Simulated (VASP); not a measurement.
# BaFe2S3: magnetic orders, part 3 of 4

Is BaFe2S3 a ferromagnet or an antiferromagnet at this level? The start is a cell from a database of measured crystal structures.

VASP 6.6.1, plane waves and PAW; the level of theory is named at each step.

Still holding for the runs below: The magnetic state follows from one typed start and may not be the lowest.

So far, largest spin moment in the PAW sphere (μB): step 2 (magnetic order, 12 atoms, start order ferro) 3.55.

### 3. Magnetic order, 12 atoms, start order antiferro (continued)

Level of this step: PBE, DFT+U (Fe d 4.5 eV), spin-polarised, from moments of both signs; plane waves and PAW (Ba_sv, Fe, S) (VASP).

From OUTCAR (step 3):

```text
 Found     21 irreducible k-points:

   NELECT =      88.0000    total number of electrons

atom =   3  type =  2  l = 2

 onsite density matrix

spin component  1

  0.9413  0.0000  0.0000 -0.0042  0.0000
  0.0000  0.9516 -0.0067  0.0000  0.0130
  0.0000 -0.0067  0.9355  0.0000  0.0033
 -0.0042  0.0000  0.0000  0.9690 -0.0000
  0.0000  0.0130  0.0033 -0.0000  0.9493

spin component  2

  0.6416 -0.0000 -0.0000 -0.1067 -0.0000
 -0.0000  0.5115  0.0468  0.0000 -0.1240
 -0.0000  0.0468  0.1045  0.0000 -0.0267
 -0.1067  0.0000  0.0000  0.1677 -0.0000
 -0.0000 -0.1240 -0.0267 -0.0000  0.1042

 occupancies and eigenvectors

  o =  0.0645  v =  0.0000  0.0000  0.0000  0.0000  0.0000  0.0000  0.2153  0.3544 -0.0000  0.9100      0.0000  0.0000  0.0000  0.0000  0.0000  0.0000  0.0000  0.0000  0.0000  0.0000
  o =  0.1034  v =  0.0000  0.0000  0.0000  0.0000  0.0000  0.0000 -0.2017  0.9279  0.0000 -0.3136      0.0000  0.0000  0.0000  0.0000  0.0000  0.0000  0.0000  0.0000  0.0000  0.0000
  o =  0.1448  v =  0.0000  0.0000  0.0000  0.0000  0.0000  0.2099  0.0000  0.0000  0.9777  0.0000      0.0000  0.0000  0.0000  0.0000  0.0000  0.0000  0.0000  0.0000  0.0000  0.0000
  o =  0.5524  v =  0.0000  0.0000  0.0000  0.0000  0.0000  0.0000 -0.9555 -0.1160  0.0000  0.2713      0.0000  0.0000  0.0000  0.0000  0.0000  0.0000  0.0000  0.0000  0.0000  0.0000
  o =  0.6645  v =  0.0000  0.0000  0.0000  0.0000  0.0000 -0.9777  0.0000  0.0000  0.2099  0.0000      0.0000  0.0000  0.0000  0.0000  0.0000  0.0000  0.0000  0.0000  0.0000  0.0000
  o =  0.9294  v =  0.0000  0.4839  0.7563  0.0000 -0.4404  0.0000  0.0000  0.0000  0.0000  0.0000      0.0000  0.0000  0.0000  0.0000  0.0000  0.0000  0.0000  0.0000  0.0000  0.0000
  o =  0.9406  v = -0.9893  0.0000  0.0000 -0.1457  0.0000  0.0000  0.0000  0.0000  0.0000  0.0000      0.0000  0.0000  0.0000  0.0000  0.0000  0.0000  0.0000  0.0000  0.0000  0.0000
  o =  0.9433  v =  0.0000  0.4484 -0.6464 -0.0000 -0.6173  0.0000  0.0000  0.0000  0.0000  0.0000      0.0000  0.0000  0.0000  0.0000  0.0000  0.0000  0.0000  0.0000  0.0000  0.0000
  o =  0.9638  v =  0.0000  0.7515 -0.1012  0.0000  0.6519  0.0000  0.0000  0.0000  0.0000  0.0000      0.0000  0.0000  0.0000  0.0000  0.0000  0.0000  0.0000  0.0000  0.0000  0.0000
  o =  0.9697  v = -0.1457  0.0000 -0.0000  0.9893 -0.0000  0.0000  0.0000  0.0000  0.0000  0.0000      0.0000  0.0000  0.0000  0.0000  0.0000  0.0000  0.0000  0.0000  0.0000  0.0000

atom =   4  type =  2  l = 2

 onsite density matrix

spin component  1

  0.9413  0.0000  0.0000  0.0042  0.0000
  0.0000  0.9516  0.0067 -0.0000 -0.0130
  0.0000  0.0067  0.9355 -0.0000  0.0033
  0.0042 -0.0000 -0.0000  0.9690  0.0000
  0.0000 -0.0130  0.0033  0.0000  0.9493

spin component  2

  0.6416 -0.0000  0.0000  0.1067 -0.0000
 -0.0000  0.5115 -0.0468  0.0000  0.1240
  0.0000 -0.0468  0.1045 -0.0000 -0.0267
  0.1067  0.0000 -0.0000  0.1677 -0.0000
 -0.0000  0.1240 -0.0267 -0.0000  0.1042

 occupancies and eigenvectors

  o =  0.0645  v =  0.0000  0.0000  0.0000  0.0000  0.0000  0.0000 -0.2153  0.3544 -0.0000  0.9100      0.0000  0.0000  0.0000  0.0000  0.0000  0.0000  0.0000  0.0000  0.0000  0.0000
  o =  0.1034  v =  0.0000  0.0000  0.0000  0.0000  0.0000  0.0000  0.2017  0.9279 -0.0000 -0.3136      0.0000  0.0000  0.0000  0.0000  0.0000  0.0000  0.0000  0.0000  0.0000  0.0000
  o =  0.1448  v =  0.0000  0.0000  0.0000  0.0000  0.0000  0.2099  0.0000 -0.0000 -0.9777  0.0000      0.0000  0.0000  0.0000  0.0000  0.0000  0.0000  0.0000  0.0000  0.0000  0.0000
  o =  0.5524  v =  0.0000  0.0000  0.0000  0.0000  0.0000  0.0000  0.9555 -0.1160  0.0000  0.2713      0.0000  0.0000  0.0000  0.0000  0.0000  0.0000  0.0000  0.0000  0.0000  0.0000
  o =  0.6645  v =  0.0000  0.0000  0.0000  0.0000  0.0000 -0.9777  0.0000 -0.0000 -0.2099  0.0000      0.0000  0.0000  0.0000  0.0000  0.0000  0.0000  0.0000  0.0000  0.0000  0.0000
  o =  0.9294  v =  0.0000 -0.4839  0.7563 -0.0000 -0.4404  0.0000  0.0000  0.0000  0.0000  0.0000      0.0000  0.0000  0.0000  0.0000  0.0000  0.0000  0.0000  0.0000  0.0000  0.0000
  o =  0.9406  v = -0.9893  0.0000  0.0000  0.1457  0.0000  0.0000  0.0000  0.0000  0.0000  0.0000      0.0000  0.0000  0.0000  0.0000  0.0000  0.0000  0.0000  0.0000  0.0000  0.0000
  o =  0.9433  v =  0.0000 -0.4484 -0.6464  0.0000 -0.6173  0.0000  0.0000  0.0000  0.0000  0.0000      0.0000  0.0000  0.0000  0.0000  0.0000  0.0000  0.0000  0.0000  0.0000  0.0000
  o =  0.9638  v =  0.0000 -0.7515 -0.1012 -0.0000  0.6519  0.0000  0.0000  0.0000  0.0000  0.0000      0.0000  0.0000  0.0000  0.0000  0.0000  0.0000  0.0000  0.0000  0.0000  0.0000
  o =  0.9697  v = -0.1457  0.0000 -0.0000 -0.9893 -0.0000  0.0000  0.0000  0.0000  0.0000  0.0000      0.0000  0.0000  0.0000  0.0000  0.0000  0.0000  0.0000  0.0000  0.0000  0.0000

atom =   5  type =  2  l = 2

 onsite density matrix

spin component  1

  0.6416  0.0000 -0.0000 -0.1067 -0.0000
  0.0000  0.5115  0.0468  0.0000 -0.1240
 -0.0000  0.0468  0.1045  0.0000 -0.0267
 -0.1067  0.0000  0.0000  0.1677 -0.0000
 -0.0000 -0.1240 -0.0267 -0.0000  0.1042

spin component  2

 occupancies and eigenvectors

  o =  0.0645  v =  0.0000  0.2153  0.3544 -0.0000  0.9100  0.0000  0.0000  0.0000  0.0000  0.0000      0.0000  0.0000  0.0000  0.0000  0.0000  0.0000  0.0000  0.0000  0.0000  0.0000
[...]
o =  0.5524  v =  0.0000  0.9555 -0.1160  0.0000  0.2713  0.0000  0.0000  0.0000  0.0000  0.0000      0.0000  0.0000  0.0000  0.0000  0.0000  0.0000  0.0000  0.0000  0.0000  0.0000
  o =  0.6645  v = -0.9777  0.0000 -0.0000 -0.2099  0.0000  0.0000  0.0000  0.0000  0.0000  0.0000      0.0000  0.0000  0.0000  0.0000  0.0000  0.0000  0.0000  0.0000  0.0000  0.0000
  o =  0.9294  v =  0.0000  0.0000  0.0000  0.0000  0.0000  0.0000  0.4839 -0.7563  0.0000  0.4404      0.0000  0.0000  0.0000  0.0000  0.0000  0.0000  0.0000  0.0000  0.0000  0.0000
  o =  0.9406  v =  0.0000  0.0000  0.0000  0.0000  0.0000 -0.9893  0.0000  0.0000  0.1457  0.0000      0.0000  0.0000  0.0000  0.0000  0.0000  0.0000  0.0000  0.0000  0.0000  0.0000
  o =  0.9433  v =  0.0000  0.0000  0.0000  0.0000  0.0000  0.0000  0.4484  0.6464 -0.0000  0.6173      0.0000  0.0000  0.0000  0.0000  0.0000  0.0000  0.0000  0.0000  0.0000  0.0000
  o =  0.9638  v =  0.0000  0.0000  0.0000  0.0000  0.0000  0.0000 -0.7515 -0.1012 -0.0000  0.6519      0.0000  0.0000  0.0000  0.0000  0.0000  0.0000  0.0000  0.0000  0.0000  0.0000
  o =  0.9697  v =  0.0000  0.0000  0.0000  0.0000  0.0000 -0.1457  0.0000 -0.0000 -0.9893 -0.0000      0.0000  0.0000  0.0000  0.0000  0.0000  0.0000  0.0000  0.0000  0.0000  0.0000

 E-fermi :   4.6115

 spin component 1
 k-point     1 :       0.0000    0.0000    0.0000
  band No.  band energies     occupation
    ...
     40       2.7016      1.00000
     41       2.7847      1.00000
     42       2.9484      1.00000
     43       3.5336      1.00000
     44       3.6306      1.00000
     45       5.0845      0.00000
     46       5.6589      0.00000
     47       5.8485      0.00000
     48       5.9240      0.00000
     49       5.9638      0.00000
    ...

 k-point     2 :       0.2500   -0.0000    0.0000
  band No.  band energies     occupation
    ...
     40       2.5598      1.00000
     41       2.6730      1.00000
     42       2.8681      1.00000
     43       3.6599      1.00000
     44       3.7896      1.00000
     45       4.9784      0.00000
     46       5.4337      0.00000
     47       5.8755      0.00000
     48       5.9040      0.00000
     49       6.0182      0.00000
    ...

 k-point     3 :       0.5000   -0.0000    0.0000
  band No.  band energies     occupation
    ...
     40       2.4867      1.00000
     41       2.7133      1.00000
     42       2.7331      1.00000
     43       3.8844      1.00000
     44       3.8882      1.00000
     45       4.8396      0.00001
     46       5.2550      0.00000
     47       5.8575      0.00000
     48       5.9508      0.00000
     49       6.0877      0.00000
    ...

 k-point     4 :       0.2500    0.2500    0.0000
  band No.  band energies     occupation
    ...
     40       2.4482      1.00000
     41       2.4607      1.00000
     42       2.8280      1.00000
     43       3.8916      1.00000
     44       3.8928      1.00000
     45       4.8519      0.00001
     46       5.2624      0.00000
     47       5.9101      0.00000
     48       5.9144      0.00000
     49       5.9768      0.00000
    ...

  Total        7.1265760      5.1514728     11.0577544      0.0000000      0.0000000      0.0000000
  in kB       43.8402061     31.6900609     68.0234421      0.0000000      0.0000000      0.0000000
  external PRESSURE =      47.8512363 kB  Pullay stress =       0.0000000 kB

 POSITION                                       TOTAL-FORCE (eV/Angst)
 -----------------------------------------------------------------------------------
      4.39175      2.08561      1.32150        -0.000000      0.061179     -0.000000
      4.39175     -2.08561      3.96450        -0.000000     -0.061179     -0.000000
      7.43435      0.00000      0.00000        -0.495733      0.000000      0.000000
      1.34915      0.00000      2.64300         0.495733      0.000000      0.000000
      1.34915      0.00000      0.00000         0.495733      0.000000     -0.000000
      7.43435      0.00000      2.64300        -0.495733      0.000000     -0.000000
      6.21345     -1.38218      1.32150        -0.155948     -0.165354     -0.000000
      2.57005      1.38218      3.96450         0.155948      0.165354      0.000000
      6.21345      1.38218      3.96450        -0.155948      0.165354      0.000000
      2.57005     -1.38218      1.32150         0.155948     -0.165354     -0.000000
      4.39175     -4.32268      1.32150        -0.000000      0.639459     -0.000000
      4.39175      4.32268      3.96450        -0.000000     -0.639459      0.000000
 -----------------------------------------------------------------------------------
    total drift:                                0.000000     -0.000000     -0.000000

  FREE ENERGIE OF THE ION-ELECTRON SYSTEM (eV)
  ---------------------------------------------------
  free  energy   TOTEN  =       -61.2907104505 eV

  energy  without entropy=      -61.2906945988  energy(sigma->0) =      -61.29070252

 total charge
# of ion       s       p       d       tot
------------------------------------------
    1        1.996   5.609   0.226   7.832
    2        1.996   5.609   0.226   7.832
    3        0.413   0.532   6.248   7.193
    4        0.413   0.532   6.248   7.193
    5        0.413   0.532   6.248   7.193
    6        0.413   0.532   6.248   7.193
    7        1.330   2.421   0.000   3.751
    8        1.330   2.421   0.000   3.751
    9        1.330   2.421   0.000   3.751
   10        1.330   2.421   0.000   3.751
   11        1.337   2.409   0.000   3.746
   12        1.337   2.409   0.000   3.746
--------------------------------------------------
tot         13.637  27.848  25.446  66.931

 magnetization (x)
# of ion       s       p       d       tot
------------------------------------------
    1        0.000   0.000   0.000   0.000
    2        0.000   0.000   0.000   0.000
    3        0.028   0.057   3.213   3.298
    4        0.028   0.057   3.213   3.298
    5       -0.028  -0.057  -3.213  -3.298
    6       -0.028  -0.057  -3.213  -3.298
    7        0.000   0.000   0.000   0.000
    8        0.000   0.000   0.000   0.000
    9        0.000   0.000   0.000   0.000
   10        0.000   0.000   0.000   0.000
   11        0.000   0.000   0.000   0.000
   12        0.000   0.000   0.000   0.000
--------------------------------------------------
tot          0.000   0.000  -0.000  -0.000

[... 9 parts as in an earlier step ...]

[... 4 further parts left out ...]
```

The gap is read on the k-mesh alone, so it is an upper bound where the band edges lie off the mesh.

A gap read on the k-mesh alone can miss the band edges.

Numbers from this step:

- electronic cycles: 50
- free energy (TOTEN): -61.2907 eV
- Fermi energy: 4.612 eV
- metallic: no
- gap on the k-mesh: 0.3048 eV
- least direct gap on the k-mesh: 0.4612 eV

Spin moment in the PAW sphere by atom:

```
atom  spin moment in the PAW sphere (μB)
 Ba1                                0.00
 Ba2                                0.00
 Fe3                                3.30
 Fe4                                3.30
 Fe5                               -3.30
 Fe6                               -3.30
  S7                                0.00
  S8                                0.00
  S9                                0.00
 S10                                0.00
 S11                                0.00
 S12                                0.00
```

Force by atom:

```
atom  x (eV/Å)  y (eV/Å)  z (eV/Å)   size
 Ba1     0.000     0.061     0.000  0.061
 Ba2     0.000    -0.061     0.000  0.061
 Fe3    -0.496     0.000     0.000  0.496
 Fe4     0.496     0.000     0.000  0.496
 Fe5     0.496     0.000     0.000  0.496
 Fe6    -0.496     0.000     0.000  0.496
  S7    -0.156    -0.165     0.000  0.227
  S8     0.156     0.165     0.000  0.227
  S9    -0.156     0.165     0.000  0.227
 S10     0.156    -0.165     0.000  0.227
 S11     0.000     0.639     0.000  0.639
 S12     0.000    -0.639     0.000  0.639
```

Spin density in the ab plane of the conventional cell at fractional z = 0.250, with atoms of Ba and S within 0.2 Å of it.

Ten even steps from '_' (-1.67 × 1e-3 e/Å³) to '@' (1.67 × 1e-3 e/Å³), each cell a mean:
```
====++....==++++==============++++++++==##%%**====
++++++++++++++++==============++++++==++========++
++++==++====++++++==========++++======++++========
==============++++==========++++======++++++++++==
++================================++++++++++++====
====++======================================++====
++++++====================++======================
==========================++++++========++++======
========++================++++====++========++++==
==============++++++++++++========++++++======++++
============++==++++==++++====++==++++++==========
==============++@@@@==++++++++::__..++============
======++++====++%%%%==++++++++--..::++============
====++++++==================++++++++==++==========
====++++======++++==++========++======++++++======
====++++====++++++++++==++++==========++++++======
==========++++++++++==============================
============++============++======================
==++++============++======++++++==================
++++++++====++++====++====++======================
++++++++++==========++++==========++++============
============++++======++==================++++++++
====++====++==++==================++======++==++==
====++____==++++==================++++==%%@@##====
```
Columns run along a (8.8 Å), rows up along b (11.2 Å), edges of the conventional cell, whose origin can differ from the input's. Atoms in or near the plane, at fractional coordinates: Ba at (0.00, 0.69), Ba at (0.50, 0.19), S at (0.21, 0.38), S at (0.71, 0.88), S at (0.29, 0.88), S at (0.79, 0.38), S at (0.00, 0.11), S at (0.50, 0.61).

Valence density in the ab plane of the conventional cell at fractional z = 0.250, with atoms of Ba and S within 0.2 Å of it. It is the smooth field of the valence electrons, not physical close to the nuclei.

Ten even steps from '_' (0.0 e/Å³) to '@' (1.3 e/Å³), each cell a mean:
```
____......::----::..__________..::------::......__
______..::++######==::______..--**####**--..______
______..--##**..++##--______..++##::--##++::______
________::**##++##**::______..==##++**##==..______
....____..--++**++--..________::==++++==::______..
##++--..____......______________........____..==##
##@@##::______________..::....____________..==@@%%
::%%%%--____________::++##**==..__________..**@@++
@@@@**::__________::++##==++##--..__________--%%@@
++==::__________..::**##::++##==..__________..--++
________________..::==**####++--....______________
____________........::::--::::..........__________
______..::----::......______......::------::..____
____::==######++::..____________..--**####**--..__
____--##++..**##--..____________::++##--::##++..__
____::**##++##**::______________..==##**++##==..__
____..--++**++--..____......______::==++++==..____
________......____..--**##**==..____........______
::..______________::##@@##%%@@==..____________....
##++::____________--%%%%::++@@++..__________..==**
==##++::__________::**@@@@@@%%--__________..--##++
::##**::..__________::==++++--..__________..==##++
##**==::..______________________________....--++##
--::::........______________________..........::::
```
Columns run along a (8.8 Å), rows up along b (11.2 Å), edges of the conventional cell, whose origin can differ from the input's. Atoms in or near the plane, at fractional coordinates: Ba at (0.00, 0.69), Ba at (0.50, 0.19), S at (0.21, 0.38), S at (0.71, 0.88), S at (0.29, 0.88), S at (0.79, 0.38), S at (0.00, 0.11), S at (0.50, 0.61).

The largest moment at the end is 3.30 μB, and the moments of the cell sum to 0.00 μB.

Wall times in the study that this comes from, which may hold more runs than are used here (VASP, SCF, PBE+U, spin-polarised, BaFe2S3, 12 atoms, k-mesh 4×4×4, cutoff 350 eV): 4 runs, 3.8 to 7 min each, on 4 MPI ranks of AMD EPYC 7R43 (Zen 3), shared host.

(Continued in part 4 of 4.)

[Lines on the potential files, build, host, timing and source positions are cut from VASP's logs without a mark.]

[Logs are printed without paths, hosts, clocks, repeated set-up lines and the standing remarks that a program may print on its own settings, such as how far it seeks lower states.]

[Hosts, paths, dates, database ids (printed as entryN), source tags and the programs' standing remarks are cut or masked in the printed files.]

[Runs that stopped without an error message from VASP are left out.]

[In band tables of VASP the shares of atoms and orbitals are scaled to a sum of 1 inside the atoms' spheres.]
